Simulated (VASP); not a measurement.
RbCl (rock salt): the cohesive energy from VASP (plane waves, PAW) at several levels of theory. Atoms are spin-polarised in a large box without symmetry, with the spin fixed by Hund's rule, and may not be in the lowest state of each functional; no zero-point energy is added.

```csv
level,cohesive energy (eV/atom),error against measurement
LDA,3.47,+4.5 %
PBE,3.06,-7.7 %
PBEsol,3.23,-2.8 %
```

Measured: 3.32 eV/atom at 0 K (as given by Klaus Doll et al., Physical review. B, Condensed matter (1998), arXiv:cond-mat/9801031; zero-point energy (Debye) added).

The cell of the LDA run:

```cif
data_Cl4Rb4
_chemical_formula_sum 'Rb4 Cl4'
_space_group_name_H-M_alt 'Fm-3m'
_space_group_IT_number 225
_space_group_name_Hall '-F 4 2 3'
_cell_length_a 6.38503
_cell_length_b 6.38503
_cell_length_c 6.38503
_cell_angle_alpha 90.000
_cell_angle_beta 90.000
_cell_angle_gamma 90.000
loop_
_atom_site_label
_atom_site_type_symbol
_atom_site_symmetry_multiplicity
_atom_site_Wyckoff_symbol
_atom_site_fract_x
_atom_site_fract_y
_atom_site_fract_z
_atom_site_occupancy
Rb1 Rb 4 a 0.00000 0.00000 0.00000 1
Cl1 Cl 4 b 0.50000 0.50000 0.50000 1
```
(The calculation used a cell of 2 atoms; values per cell refer to that cell.)

Only levels that ran to the end are used. Left out are those held back, those with too coarse a band path, GW runs whose mesh misses a band edge, hybrids' fits of cells that aren't cubic and levels without matching references; a question may draw on a part of the rest.
